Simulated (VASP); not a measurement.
**TiPd: single point with PBEsol**

TiPd:

```xyz
2
Lattice="2.7720 0.0000 0.0000 0.0000 2.7720 0.0000 0.0000 0.0000 3.9104" Properties=species:S:1:pos:R:3 pbc="T T T"
Ti    0.0000    0.0000    0.0000
Pd    1.3860    1.3860    1.9552
```

The cell comes from a database or a generator and needn't be the stable form of this composition.

The cell isn't the ideal one: uniaxial strain along c, a, b and atoms relaxed: +2.0 %.

```json
{
  "Program": "VASP 6.6.1",
  "Task": "single point",
  "Functional": "PBEsol",
  "Potentials or basis": "VASP PAW PBE potentials, release 64 (Ti_sv, Pd)",
  "Cutoff": "520 eV",
  "k mesh": "16 × 16 × 12",
  "Occupations": "gaussian, width 0.1 eV",
  "Spin": "no spin polarisation",
  "Dipole correction": "no",
  "Further INCAR settings": "ALGO = Fast; EDIFF = 1e-06; NBANDS = 18"
}
```

```
Pressure               : -1.4 GPa
Band gap on the k mesh : none (metal or under the smearing width)
```

Stress tensor (GPa, compression positive):
```
-0.36  0.00  0.00
 0.00 -0.36  0.00
 0.00  0.00 -3.58
```

Levels at points of the mesh, in eV from the Fermi level:
```csv
k point,band 9,band 10,band 11,band 12,band 13,band 14
"(0.00, 0.00, 0.00)",-2.85,-1.71,-0.54,0.57,2.85,2.86
"(0.50, 0.00, 0.00)",-2.63,-2.32,-0.92,-0.47,1.46,1.50
"(0.50, 0.50, 0.00)",-0.71,0.51,2.33,2.33,2.74,2.80
"(0.00, 0.00, 0.50)",-2.56,-2.56,-1.65,-1.11,0.93,1.86
"(0.50, 0.00, 0.50)",-2.75,-0.09,0.24,0.29,0.59,2.27
"(0.50, 0.50, 0.50)",-2.28,-1.01,-1.01,-0.71,2.08,4.09
```

It took 2.8 min on 1 thread of AMD EPYC 9R45 (Zen 5), on a shared host, peak memory 0.26 GiB.

Caveat: the PAW data sets were made with another functional, which shifts forces and pressure a little.
